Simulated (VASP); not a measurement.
Set up this calculation in VASP 6.6.1, as the native input.

- Task: relaxation of the atoms
- Functional: PBE
- Potentials or basis: VASP PAW PBE potentials, release 64 (Ta_pv, Au)
- Cutoff: 600 eV
- k mesh: 7 × 7 × 1
- Occupations: fermi-dirac, width 0.05 eV
- Spin: no spin polarisation
- Dipole correction: yes
- Atoms held fixed (from 0): [0, 4, 1]
- Further INCAR settings: ALGO = Normal; EDIFF = 1e-07; IBRION = 2; EDIFFG = -0.01; NSW = 40

The structure of Ta4Au3 lies in POSCAR:

```
Ta4Au3
1.0
    2.9136429400      0.0000000000      0.0000000000
    0.0000000000      2.9136429400      0.0000000000
    0.0000000000      0.0000000000     27.2959694400
Ta Au
4 3
Selective dynamics
Direct
    0.5000000000      0.5000000000      0.2747658410  F F F
    0.5000000000      0.5000000000      0.4249219470  F F F
    0.5000000000      0.5000000000      0.5750780530  T T T
    0.5000000000      0.5000000000      0.7252341590  T T T
    0.0000000000      0.0000000000      0.3498438940  F F F
    0.0000000000      0.0000000000      0.5000000000  T T T
    0.0000000000      0.0000000000      0.6501561060  T T T
```

One way to write it, as run:

INCAR

```
PREC = Accurate
ENCUT = 600
EDIFF = 1E-7
ISMEAR = -1
SIGMA = 0.05
LREAL = False
LASPH = True
NELM = 60
ALGO = Normal
ISIF = 2
LWAVE = False
LCHARG = False
LDIPOL = True
IDIPOL = 3
DIPOL = 0.5 0.5 0.500
GGA = PE
IBRION = 2
NSW = 40
EDIFFG = -0.01
```

KPOINTS

```
regular mesh
0
Gamma
  7 7 1
```

Potentials or basis: VASP PAW PBE potentials, release 64 (Ta_pv, Au).

Launch:

```console
$ cat potpaw_PBE.64/Ta_pv/POTCAR potpaw_PBE.64/Au/POTCAR > POTCAR
$ mpirun -np 1 vasp_std > vasp.out
```

It gave:

| Item | Value |
| --- | --- |
| Energy gained by relaxing | 0.5 meV/atom |
| Ionic steps | 9 |
| Band gap on the k mesh | none (metal or under the smearing width) |

Wall time 16 min on 1 thread of Intel(R) Xeon(R) 6975P-C (Granite Rapids), with other jobs on the host, peak memory 0.43 GiB.
